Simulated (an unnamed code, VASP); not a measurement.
**Cross-check of W4S8NF3 between VASP and the unnamed code**

Wanted: the spread between two codes on one cell, functional and k mesh. The cell is taken from a series of runs on this material, whose earlier steps may have relaxed or scaled it; both programs get it as it stands.

Calculated with the unnamed code; plane waves, with VASP 6.6.1 beside it; single point at RPBE with D3(BJ).

**1. The starting structure**

The cell holds 16 atoms: 8 S, 4 W, 3 F and 1 N. Cell: a = 6.316 Å, b = 6.316 Å, c = 22.827 Å, α = 90.0°, β = 90.0°, γ = 120.0°. It derives from WS2. NF3 (tilted) over a top site of the (0 0 1) slab of WS2, cut from the database cell (so at first; earlier steps may have moved the atoms). Vacuum lies along c.

**2. VASP: single point, RPBE with D3(BJ)**

A single point gives forces, pressure and levels at one fixed geometry, so differences don't come from the geometry; what else differs is listed under the comparison.

Lines of VASP's logs that name or quote its potential files are left out.

Input file INCAR:

```
SYSTEM = W4S8NF3
PREC = Accurate
ENCUT = 520
EDIFF = 1E-06
NELM = 100
ISMEAR = 0
SIGMA = 0.05
LREAL = .FALSE.
ALGO = Normal
GGA = RP
IVDW = 12
NBANDS = 65
LORBIT = 11
LWAVE = .FALSE.
LCHARG = .FALSE.
NCORE = 4
ISIF = 0
LDIPOL = .TRUE.
IDIPOL = 3
DIPOL = 0.5 0.5 0.467
LVHAR = .TRUE.
LASPH = .TRUE.
```

Input file POSCAR:

```
W4S8NF3
1.0
    6.3160015400      0.0000000000      0.0000000000
   -3.1580007700      5.4698177800      0.0000000000
    0.0000000000      0.0000000000     22.8267553100
S W F N
8 4 3 1
Direct
    0.6666666700      0.3333333300      0.3478374300
    0.6666666700      0.8333333300      0.3478374300
    0.1666666700      0.3333333300      0.3478374300
    0.1666666700      0.8333333300      0.3478374300
    0.6665975300      0.3331515200      0.4831874000
    0.6666005200      0.8333303900      0.4831959300
    0.1664805700      0.3332124300      0.4832056000
    0.1666217800      0.8333128200      0.4829295400
    0.3333803100      0.1668229400      0.4154726500
    0.3333521600      0.6665202600      0.4154663800
    0.8332806000      0.1666104900      0.4154934000
    0.8331357200      0.6665265100      0.4154733000
    0.0094282200      0.5418355600      0.6685359000
    0.9139657400      0.8325830000      0.6688858500
    0.2656706600      0.9039622300      0.6319200100
    0.0132666300      0.7244073600      0.6316274800
```

Input file KPOINTS:

```
Automatic mesh
0
Gamma
3 3 1
0 0 0
```

The projector-augmented-wave data sets are S, W, F and N (PBE family, release 64).

Command:

```bash
mpirun -np 4 vasp_std
```

Numbers of over 12 decimals in the logs are rounded to 6 here.

The program printed:

```text
[banner, memory and clock lines left out]
running    4 mpi-ranks, on    1 nodes
 distrk:  each k-point on    4 cores,    1 groups
 distr:  one band on    4 cores,    1 groups

 POSCAR found type information on POSCAR S W F N
 POSCAR found :  4 types and      16 ions
|                                                                             |
|               ----> ADVICE to this user running VASP <----                  |
|                                                                             |
|     You enforced a specific xc type in the INCAR file but a different       |
|     [... a line on the potential file left out ...]
|     I HOPE YOU KNOW WHAT YOU ARE DOING!                                     |
|                                                                             |

 LDA part: xc-table for (Slater+PW92), standard interpolation
 POSCAR, INCAR and KPOINTS ok, starting setup
 FFT: planning ... GRIDC
 FFT: planning ... GRID_SOFT
 FFT: planning ... GRID
 WAVECAR not read
 entering main loop
       N       E                     dE             d eps       ncg     rms          rms(c)
DAV:   1     0.863957684294E+03    0.86396E+03   -0.37160E+04   658   0.118E+03
DAV:   2     0.162713576008E+02   -0.84769E+03   -0.81260E+03   996   0.264E+02
DAV:   3    -0.108607115407E+03   -0.12488E+03   -0.12391E+03   764   0.111E+02
DAV:   4    -0.112027207918E+03   -0.34201E+01   -0.34001E+01   860   0.206E+01
DAV:   5    -0.112133103583E+03   -0.10590E+00   -0.10572E+00   996   0.319E+00    0.581E+01
DAV:   6    -0.105697008492E+03    0.64361E+01   -0.25211E+01   900   0.181E+01    0.268E+01
DAV:   7    -0.105026099003E+03    0.67091E+00   -0.65354E+00   866   0.106E+01    0.128E+01
DAV:   8    -0.104831532895E+03    0.19457E+00   -0.88364E-01   859   0.398E+00    0.198E+00
DAV:   9    -0.104811019039E+03    0.20514E-01   -0.15009E-01   843   0.144E+00    0.101E+00
DAV:  10    -0.104801500507E+03    0.95185E-02   -0.29667E-02   820   0.721E-01    0.500E-01
DAV:  11    -0.104798089566E+03    0.34109E-02   -0.49635E-03   860   0.292E-01    0.242E-01
DAV:  12    -0.104796411165E+03    0.16784E-02   -0.15318E-03   852   0.154E-01    0.165E-01
DAV:  13    -0.104795558392E+03    0.85277E-03   -0.37971E-04   860   0.781E-02    0.106E-01
DAV:  14    -0.104794782702E+03    0.77569E-03   -0.37833E-04   844   0.684E-02    0.318E-02
[...]
DAV:  20    -0.104795160924E+03   -0.43719E-04   -0.19855E-06   636   0.485E-03    0.466E-03
DAV:  21    -0.104795186521E+03   -0.25597E-04   -0.14461E-06   612   0.365E-03    0.214E-03
DAV:  22    -0.104795199754E+03   -0.13234E-04   -0.72261E-07   564   0.258E-03    0.147E-03
DAV:  23    -0.104795202930E+03   -0.31755E-05   -0.34436E-07   532   0.152E-03    0.123E-03
DAV:  24    -0.104795207457E+03   -0.45268E-05   -0.24696E-07   524   0.112E-03    0.769E-04
DAV:  25    -0.104795209683E+03   -0.22263E-05   -0.10785E-07   508   0.692E-04    0.497E-04
DAV:  26    -0.104795211759E+03   -0.20762E-05   -0.10189E-07   532   0.635E-04    0.276E-04
DAV:  27    -0.104795212669E+03   -0.91016E-06   -0.52404E-08   484   0.447E-04
   1 F= -.12869618E+03 E0= -.12869618E+03  d E =-.511306E-21
```

Hardware: 4 MPI ranks of AMD EPYC 7R43 (Zen 3), shared host.

Parts of OUTCAR (step 2):

```text
ion  position               nearest neighbor table
   1  0.667  0.333  0.348-  12 2.39   9 2.39  11 2.39
   2  0.667  0.833  0.348-  12 2.39  10 2.39  11 2.39
   3  0.167  0.333  0.348-  10 2.39   9 2.39  11 2.39
   4  0.167  0.833  0.348-  10 2.39   9 2.39  12 2.39
   5  0.667  0.333  0.483-  11 2.39   9 2.39  12 2.39
   6  0.667  0.833  0.483-  11 2.39  10 2.39  12 2.39
   7  0.166  0.333  0.483-  11 2.39   9 2.39  10 2.39
   8  0.167  0.833  0.483-  12 2.39   9 2.39  10 2.39
   9  0.333  0.167  0.415-   8 2.39   3 2.39   1 2.39   4 2.39   5 2.39   7 2.39  10 3.16  12 3.16
                            11 3.16  11 3.16  12 3.16  10 3.16
  10  0.333  0.667  0.415-   8 2.39   3 2.39   2 2.39   4 2.39   6 2.39   7 2.39   9 3.16  12 3.16
                            11 3.16  11 3.16  12 3.16   9 3.16
  11  0.833  0.167  0.415-   2 2.39   1 2.39   5 2.39   3 2.39   7 2.39   6 2.39  12 3.16  10 3.16
                             9 3.16   9 3.16  10 3.16  12 3.16
  12  0.833  0.667  0.415-   8 2.39   1 2.39   2 2.39   4 2.39   6 2.39   5 2.39   9 3.16  10 3.16
                            11 3.16  11 3.16  10 3.16   9 3.16
  13  0.009  0.542  0.669-  16 1.42
  14  0.914  0.833  0.669-  16 1.42
  15  0.266  0.904  0.632-  16 1.42
  16  0.013  0.724  0.632-  14 1.42  13 1.42  15 1.42

  LATTYP: Found a hexagonal cell.
 ALAT       =     6.3160015400
 C/A-ratio  =     3.6141149057

 Subroutine GETGRP returns: Found  1 space group operations
 (whereof  1 operations were pure point group operations)

The static configuration has the point symmetry C_1 .

 Found      5 irreducible k-points:

   k-points           NKPTS =      5   k-points in BZ     NKDIM =      5   number of bands    NBANDS=     65

   dimension x,y,z NGX =    48 NGY =   48 NGZ =  180
   dimension x,y,z NGXF=    96 NGYF=   96 NGZF=  360

   ENCUT  =  520.0 eV  38.22 Ry    6.18 a.u.  11.74 11.74 42.44*2*pi/ulx,y,z

   NELECT =      98.0000    total number of electrons

 k-points in reciprocal lattice and weights: Automatic mesh
   0.00000000  0.00000000  0.00000000       0.111
   0.33333333 -0.00000000  0.00000000       0.222
   0.00000000  0.33333333  0.00000000       0.222
  -0.33333333  0.33333333  0.00000000       0.222
   0.33333333  0.33333333  0.00000000       0.222

 dipolmoment           0.000000      0.000000      0.043940 electrons x Angstroem

 average (electrostatic) potential at core
       1 -93.8114       2 -93.8113       3 -93.8115       4 -93.8086       5 -93.8092
       6 -93.8103       7 -93.8124       8 -93.8026       9 -47.9905      10 -47.9912
      11 -47.9919      12 -47.9896      13 -84.0910      14 -84.0900      15 -84.0751
      16 -76.7739

 E-fermi :  -1.9023

 k-point     1 :       0.0000    0.0000    0.0000
  band No.  band energies     occupation
    ...
     45      -3.5243      2.00000
     46      -3.1824      2.00000
     47      -3.1820      2.00000
     48      -3.1769      2.00000
     49      -2.2390      2.00000
     50       0.6775      0.00000
     51       0.6795      0.00000
     52       0.6799      0.00000
     53       0.7373      0.00000
     54       0.7377      0.00000
    ...

 k-point     2 :       0.3333   -0.0000    0.0000
  band No.  band energies     occupation
    ...
     45      -3.6204      2.00000
     46      -3.4637      2.00000
     47      -2.8698      2.00000
     48      -2.8638      2.00000
     49      -2.5861      2.00000
     50       0.2582      0.00000
     51       0.3959      0.00000
     52       0.4040      0.00000
     53       0.4094      0.00000
     54       0.4628      0.00000
    ...

 k-point     3 :       0.0000    0.3333    0.0000
  band No.  band energies     occupation
    ...
     45      -3.6202      2.00000
     46      -3.4638      2.00000
     47      -2.8705      2.00000
     48      -2.8628      2.00000
     49      -2.5859      2.00000
     50       0.2580      0.00000
     51       0.3953      0.00000
     52       0.4032      0.00000
     53       0.4096      0.00000
     54       0.4616      0.00000
    ...

 Edisp (eV)  -23.90097

  energy-cutoff  :      520.00
  volume of cell :      788.60
      direct lattice vectors                 reciprocal lattice vectors
     6.316001540  0.000000000  0.000000000     0.158328017  0.091410723  0.000000000
    -3.158000770  5.469817780  0.000000000     0.000000000  0.182821447  0.000000000
     0.000000000  0.000000000 22.826755310     0.000000000  0.000000000  0.043808241

 POSITION                                       TOTAL-FORCE (eV/Angst)
 -----------------------------------------------------------------------------------
      3.15800      1.82327      7.94000         0.002423     -0.005232     -0.023323
      1.57900      4.55818      7.94000        -0.001164      0.000116     -0.021961
      0.00000      1.82327      7.94000        -0.006618     -0.005287     -0.023097
     -1.57900      4.55818      7.94000        -0.001620     -0.001258     -0.023007
      3.15814      1.82228     11.02960        -0.004560      0.008934      0.014886
      1.57859      4.55817     11.02980         0.004511     -0.005883      0.011481
     -0.00079      1.82261     11.03002         0.007386      0.005510      0.008397
     -1.57922      4.55807     11.02371         0.001986      0.001293      0.012949
      1.57880      0.91249      9.48389         0.001744     -0.011208      0.005841
      0.00058      3.64574      9.48375        -0.005803      0.008293      0.012755
      4.73685      0.91133      9.48437         0.000339      0.000893      0.011998
      3.15720      3.64578      9.48391         0.004653      0.005086      0.011052
     -1.65157      2.96374     15.26051         0.014928     -0.035119     -0.002723
      3.14331      4.55408     15.26849        -0.031910      0.017954     -0.002336
     -1.17674      4.94451     14.42468         0.018108      0.016853      0.012721
     -2.20389      3.96238     14.41801        -0.004404     -0.000945     -0.005632
 -----------------------------------------------------------------------------------
    total drift:                               -0.000864     -0.000197      0.000748

  FREE ENERGIE OF THE ION-ELECTRON SYSTEM (eV)
  ---------------------------------------------------
  free  energy   TOTEN  =      -128.6961829080 eV

  energy  without entropy=     -128.6961829080  energy(sigma->0) =     -128.69618291

 vacuum level on the upper side and lower side of the slab         3.608         3.378

 total charge
# of ion       s       p       d       tot
------------------------------------------
    1        1.361   2.387   0.000   3.749
    2        1.361   2.387   0.000   3.749
    3        1.361   2.387   0.000   3.749
    4        1.361   2.387   0.000   3.748
    5        1.362   2.387   0.000   3.749
    6        1.361   2.387   0.000   3.749
    7        1.361   2.387   0.000   3.749
    8        1.362   2.390   0.000   3.753
    9        0.582   0.744   4.278   5.604
   10        0.582   0.744   4.278   5.604
   11        0.582   0.744   4.277   5.603
   12        0.582   0.744   4.278   5.604
   13        1.767   4.255   0.000   6.022
   14        1.767   4.255   0.000   6.022
   15        1.767   4.256   0.000   6.023
   16        1.357   2.050   0.000   3.407
--------------------------------------------------
tot         19.878  36.894  17.110  73.882

[... 2 further parts left out ...]
```

This run has no spin polarisation, although W can carry a moment.

(Continued in part 2 of 2.)

[Lines on the potential files, build, host, timing and source positions are cut from VASP's logs without a mark.]

[Logs are printed without paths, hosts, clocks, repeated set-up lines and the standing remarks that a program may print on its own settings, such as how far it seeks lower states.]

[Hosts, paths, dates, database ids (printed as entryN), source tags and the programs' standing remarks are cut or masked in the printed files.]
